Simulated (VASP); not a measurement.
# Li2H6PtO6 (P-3) in VASP: electric field gradients with r2SCAN

Aim: the electric field gradients of Li2H6PtO6 with r2SCAN.

Everything below comes from runs of VASP 6.6.1. Logs are shortened: lines on timing, memory, paths and dates and some standing lists are left out, and cuts for length are marked.

## Step 1: The crystal as given

The structure is trigonal, space group P-3 (No. 147). Conventional cell: a = 5.505 Å, b = 5.505 Å, c = 4.825 Å, α = 90.00°, β = 90.00°, γ = 120.00°. Li (site symmetry 3) has 6 O at 2.06 to 2.33 Å as nearest neighbours. H (site symmetry 1) has 1 O at 0.98 Å as nearest neighbours. Pt (site symmetry -3) is surrounded by 6 O at 2.04 Å. O (site symmetry 1) has 1 H at 0.98 Å as nearest neighbours.

The cell comes from a database or a generator and needn't be the stable form of this composition.

## Step 2: Electric field gradients, r2SCAN

POSCAR reads:

```
Li2H6PtO6
1.0
    5.5046574761      0.0000000000      0.0000000000
   -2.7523287381      4.7671732135      0.0000000000
    0.0000000000      0.0000000000      4.8248370000
Li H Pt O
2 6 1 6
Direct
    0.3333333333      0.6666666667      0.9440210000
    0.6666666667      0.3333333333      0.0559790000
    0.6538350000      0.7757450000      0.3852130000
    0.2242550000      0.8780900000      0.3852130000
    0.1219100000      0.3461650000      0.3852130000
    0.3461650000      0.2242550000      0.6147870000
    0.7757450000      0.1219100000      0.6147870000
    0.8780900000      0.6538350000      0.6147870000
    0.0000000000      0.0000000000      0.0000000000
    0.6879310000      0.6871750000      0.2257510000
    0.3128250000      0.0007560000      0.2257510000
    0.9992440000      0.3120690000      0.2257510000
    0.3120690000      0.3128250000      0.7742490000
    0.6871750000      0.9992440000      0.7742490000
    0.0007560000      0.6879310000      0.7742490000
```

INCAR.step1 reads:

```
PREC     = Accurate       # precision mode
ENCUT    = 520            # plane-wave cutoff, eV
ISMEAR   = -1             # smearing method
SIGMA    = 0.02           # smearing width, eV
LREAL    = Auto         
LASPH    = T              # aspherical terms in the spheres
NELM     = 100            # most SCF steps
NBANDS   = 42             # bands
GGA      = PE             # functional
ALGO     = Normal         # electronic algorithm
EDIFF    = 1E-4           # SCF threshold, eV
LWAVE    = T              # write WAVECAR
LCHARG   = F              # write CHGCAR
```

INCAR.step2 reads:

```
PREC     = Accurate       # precision mode
ENCUT    = 520            # plane-wave cutoff, eV
EDIFF    = 1E-8           # SCF threshold, eV
ISMEAR   = -1             # smearing method
SIGMA    = 0.02           # smearing width, eV
LREAL    = Auto         
LASPH    = T              # aspherical terms in the spheres
NELM     = 100            # most SCF steps
ALGO     = Normal         # electronic algorithm
ISIF     = 2              # what is computed and relaxed
LWAVE    = F              # write WAVECAR
LCHARG   = F              # write CHGCAR
METAGGA  = R2SCAN         # meta-GGA
LMIXTAU  = T            
LEFG     = T            
NBANDS   = 42             # bands
ISTART   = 1
```

KPOINTS reads:

```
Automatic mesh
0
Gamma
  5 5 5
```

Potentials or basis: VASP PAW PBE potentials, release 64 (Li_sv, H, Pt, O).

Started as:

```
$ cat potpaw_PBE.64/Li_sv/POTCAR potpaw_PBE.64/H/POTCAR potpaw_PBE.64/Pt/POTCAR potpaw_PBE.64/O/POTCAR > POTCAR
$ cp INCAR.step1 INCAR
$ mpirun -np 1 vasp_std > vasp.out
$ cp INCAR.step2 INCAR
$ mpirun -np 1 vasp_std > vasp.out
```

OUTCAR:

```text
PREC = Accurate
   ENCUT = 520
   EDIFF = 1E-8
   ISMEAR = -1
   LREAL = Auto
   LASPH = T
   NELM = 100
   ISIF = 2
   METAGGA = R2SCAN
   ISTART = 1

 ion  position               nearest neighbor table
   1  0.333  0.667  0.944-  15 2.06  14 2.06  13 2.06
   2  0.667  0.333  0.056-  12 2.06  11 2.06  10 2.06
   3  0.654  0.776  0.385-  10 0.98
   4  0.224  0.878  0.385-  11 0.98
   5  0.122  0.346  0.385-  12 0.98
   6  0.346  0.224  0.615-  13 0.98
   7  0.776  0.122  0.615-  14 0.98
   8  0.878  0.654  0.615-  15 0.98
   9  0.000  0.000  0.000-  11 2.04  14 2.04  13 2.04  10 2.04  12 2.04  15 2.04
  10  0.688  0.687  0.226-   3 0.98   9 2.04   2 2.06
  11  0.313  0.001  0.226-   4 0.98   9 2.04   2 2.06
  12  0.999  0.312  0.226-   5 0.98   9 2.04   2 2.06
  13  0.312  0.313  0.774-   6 0.98   9 2.04   1 2.06
  14  0.687  0.999  0.774-   7 0.98   9 2.04   1 2.06
  15  0.001  0.688  0.774-   8 0.98   9 2.04   1 2.06

  LATTYP: Found a hexagonal cell.
 ALAT       =     5.5046574761
 C/A-ratio  =     0.8765008579

  Lattice vectors:

 A1 = (   5.5046574761,   0.0000000000,   0.0000000000)
 A2 = (  -2.7523287381,   4.7671732135,   0.0000000000)
 A3 = (   0.0000000000,   0.0000000000,   4.8248370000)

Analysis of symmetry for initial positions (statically):
=====================================================================
 Subroutine PRICEL returns:
 Original cell was already a primitive cell.

 Routine SETGRP: Setting up the symmetry group for a
 hexagonal supercell.

 Subroutine GETGRP returns: Found  6 space group operations
 (whereof  6 operations were pure point group operations)
 out of a pool of 24 trial point group operations.

The static configuration has the point symmetry S_6 .

Analysis of symmetry for dynamics (positions and initial velocities):
=====================================================================
 Subroutine PRICEL returns:
 Original cell was already a primitive cell.

 Routine SETGRP: Setting up the symmetry group for a
 hexagonal supercell.

 Subroutine GETGRP returns: Found  6 space group operations
 (whereof  6 operations were pure point group operations)
 out of a pool of 24 trial point group operations.

The dynamic configuration has the point symmetry S_6 .

 Subroutine INISYM returns: Found  6 space group operations
 (whereof  6 operations are pure point group operations),
[... 1212 lines left out ...]
      1.46403      3.69811      1.85859         0.046432     -0.146184     -0.186984
     -1.18235      4.18601      1.85859         0.103383      0.113304     -0.186984
     -0.28169      1.65023      1.85859        -0.149815      0.032881     -0.186984
      1.28830      1.06906      2.96625        -0.046432      0.146184      0.186984
      3.93467      0.58117      2.96625        -0.103383     -0.113304      0.186984
      3.03402      3.11694      2.96625         0.149815     -0.032881      0.186984
      0.00000      0.00000      0.00000         0.000000      0.000000      0.000000
      1.89549      3.27588      1.08921        -0.034126      0.278739      0.161485
      1.71991      0.00360      1.08921        -0.224332     -0.168924      0.161485
      4.64158      1.48769      1.08921         0.258458     -0.109816      0.161485
      0.85684      1.49129      3.73563         0.034126     -0.278739     -0.161485
      1.03242      4.76357      3.73563         0.224332      0.168924     -0.161485
     -1.88925      3.27949      3.73563        -0.258458      0.109816     -0.161485
 -----------------------------------------------------------------------------------
    total drift:                                0.000000     -0.000000      0.000000

  FREE ENERGIE OF THE ION-ELECTRON SYSTEM (eV)
  ---------------------------------------------------
  free  energy   TOTEN  =      -131.2094214963 eV

  energy  without entropy=     -131.2094214963  energy(sigma->0) =     -131.20942150

 Electric field gradients (V/A^2)
---------------------------------------------------------------------
 ion       V_xx      V_yy      V_zz      V_xy      V_xz      V_yz
---------------------------------------------------------------------
   1      -0.136    -0.141     0.277    -0.004    -0.000    -0.000
   2      -0.136    -0.141     0.277    -0.004    -0.000    -0.000
   3      -8.760    -7.448    16.208   -10.508   -21.184    19.285
   4     -16.877     0.669    16.208     5.822    -6.109   -27.988
   5       1.324   -17.532    16.208     4.687    27.293     8.704
   6      -8.760    -7.448    16.208   -10.508   -21.184    19.285
   7     -16.877     0.669    16.208     5.822    -6.109   -27.988
   8       1.324   -17.532    16.208     4.687    27.293     8.704
   9     -14.777   -14.778    29.556    -0.001     0.000     0.000
  10     -63.077    19.205    43.872    19.081  -113.195     0.958
  11      15.160   -59.032    43.871    26.088    55.768   -98.509
  12     -17.889   -25.982    43.871   -45.171    57.427    97.551
  13     -63.077    19.205    43.872    19.081  -113.195     0.958
  14      15.160   -59.032    43.871    26.088    55.768   -98.509
  15     -17.889   -25.982    43.871   -45.171    57.427    97.551
---------------------------------------------------------------------

 Electric field gradients after diagonalization (V/A^2)
 (convention: |V_zz| > |V_xx| > |V_yy|)
----------------------------------------------------------------------
 ion       V_xx      V_yy      V_zz     asymmetry (V_yy - V_xx)/ V_zz
----------------------------------------------------------------------
   1      -0.144    -0.133     0.277       0.037
   2      -0.144    -0.133     0.277       0.037
   3     -20.918   -17.831    38.750       0.080
   4     -20.918   -17.832    38.750       0.080
   5     -20.918   -17.832    38.750       0.080
   6     -20.918   -17.831    38.750       0.080
   7     -20.918   -17.832    38.750       0.080
   8     -20.918   -17.832    38.750       0.080
   9     -14.779   -14.777    29.556       0.000
  10     116.506    20.066  -136.572       0.706
  11     116.507    20.066  -136.573       0.706
  12     116.506    20.068  -136.573       0.706
  13     116.506    20.066  -136.572       0.706
  14     116.507    20.066  -136.573       0.706
  15     116.506    20.068  -136.573       0.706
----------------------------------------------------------------------

           NMR quadrupolar parameters

 Cq : quadrupolar parameter    Cq=e*Q*V_zz/h
 eta: asymmetry parameters     (V_yy - V_xx)/ V_zz
 Q  : nuclear electric quadrupole moment in mb (millibarn)
----------------------------------------------------------------------
 ion       Cq(MHz)       eta       Q (mb)
----------------------------------------------------------------------
   1       0.001       0.037       1.000
   2       0.001       0.037       1.000
   3       0.094       0.080       1.000
   4       0.094       0.080       1.000
   5       0.094       0.080       1.000
   6       0.094       0.080       1.000
   7       0.094       0.080       1.000
   8       0.094       0.080       1.000
   9       0.071       0.000       1.000
  10      -0.330       0.706       1.000
  11      -0.330       0.706       1.000
  12      -0.330       0.706       1.000
  13      -0.330       0.706       1.000
  14      -0.330       0.706       1.000
  15      -0.330       0.706       1.000
----------------------------------------------------------------------
```

OUTCAR.step1:

```text
PREC = Accurate
   ENCUT = 520
   ISMEAR = -1
   LREAL = Auto
   LASPH = T
   NELM = 100
[... 1281 lines left out ...]
      4.64158      1.48769      1.08921        -0.007971     -0.065670     -0.013069
      0.85684      1.49129      3.73563        -0.060858     -0.025932      0.013069
      1.03242      4.76357      3.73563         0.052886     -0.039738      0.013069
     -1.88925      3.27949      3.73563         0.007971      0.065670      0.013069
 -----------------------------------------------------------------------------------
    total drift:                                0.000000     -0.000000      0.000000

  FREE ENERGIE OF THE ION-ELECTRON SYSTEM (eV)
  ---------------------------------------------------
  free  energy   TOTEN  =       -77.2007830442 eV

  energy  without entropy=      -77.2007830442  energy(sigma->0) =      -77.20078304
```

Run time: 7.7 min. Hardware: 1 thread of Intel Xeon Platinum 8488C (Sapphire Rapids), shared host; peak memory 0.3 GiB.

What came out:

```
Free energy            : -131.2094 eV
Largest force          : 0.324 eV/Å
Band gap on the k mesh : 3.05 eV, indirect (least direct gap 3.16 eV)
```

Forces on the atoms (eV/Å):
```
Li   0.000  0.000 -0.010
Li   0.000  0.000  0.010
H    0.046 -0.146 -0.187
H    0.103  0.113 -0.187
H   -0.150  0.033 -0.187
H   -0.046  0.146  0.187
H   -0.103 -0.113  0.187
H    0.150 -0.033  0.187
Pt   0.000  0.000  0.000
O   -0.034  0.279  0.161
O   -0.224 -0.169  0.161
O    0.258 -0.110  0.161
O    0.034 -0.279 -0.161
O    0.224  0.169 -0.161
O   -0.258  0.110 -0.161
```

Levels at points of the mesh, in eV from the valence-band top:
```
           k point  band 25  band 26  band 27  band 28  band 29  band 30  band 31  band 32  band 33  band 34
(0.00, 0.00, 0.00)    -1.31    -1.31    -0.84    -0.15    -0.15     3.37     3.37     4.43     9.08     9.40
```

Electric field gradients, principal values (V/Å²):
```csv
atom,Vxx,Vyy,Vzz
1 Li,-0.133,-0.144,0.277
2 Li,-0.133,-0.144,0.277
3 H,-17.831,-20.918,38.750
4 H,-17.832,-20.918,38.750
5 H,-17.832,-20.918,38.750
6 H,-17.831,-20.918,38.750
7 H,-17.832,-20.918,38.750
8 H,-17.832,-20.918,38.750
9 Pt,-14.777,-14.779,29.556
10 O,20.066,116.506,-136.572
11 O,20.066,116.507,-136.573
12 O,20.068,116.506,-136.573
13 O,20.066,116.506,-136.572
14 O,20.066,116.507,-136.573
15 O,20.068,116.506,-136.573
```

Caveat: the PAW data sets were made with another functional, which shifts forces and pressure a little; spin-orbit coupling is left out, which moves the levels of the heavy elements; an odd mesh through Γ misses points on the zone boundary, where band edges often lie.
